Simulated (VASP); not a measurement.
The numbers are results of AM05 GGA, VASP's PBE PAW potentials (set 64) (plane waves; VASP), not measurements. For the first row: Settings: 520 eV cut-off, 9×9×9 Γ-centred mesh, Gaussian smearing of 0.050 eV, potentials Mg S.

| system | energy (eV/atom) |
|---|---|
| MgS (rock salt) | -4.3274 |
| Mg atom | -0.0147 |
| S atom | -0.8395 |

Atoms are spin-polarised in a large box without symmetry, with the spin fixed by Hund's rule, and may not be in the lowest state of each functional; no zero-point energy is added.

### Question
What is the cohesive energy per atom of MgS?

### Answer
The references average (1×(-0.0147) + 1×(-0.8395))/2 = -0.4271 eV, so the cohesive energy is -0.4271 − (-4.3274) = 3.900 eV/atom. Measured: 4.040 eV/atom at 0 K (as given by Tamar Goldzak et al., The Journal of Chemical Physics (2022), arXiv:2208.04865; corrected for zero-point motion).
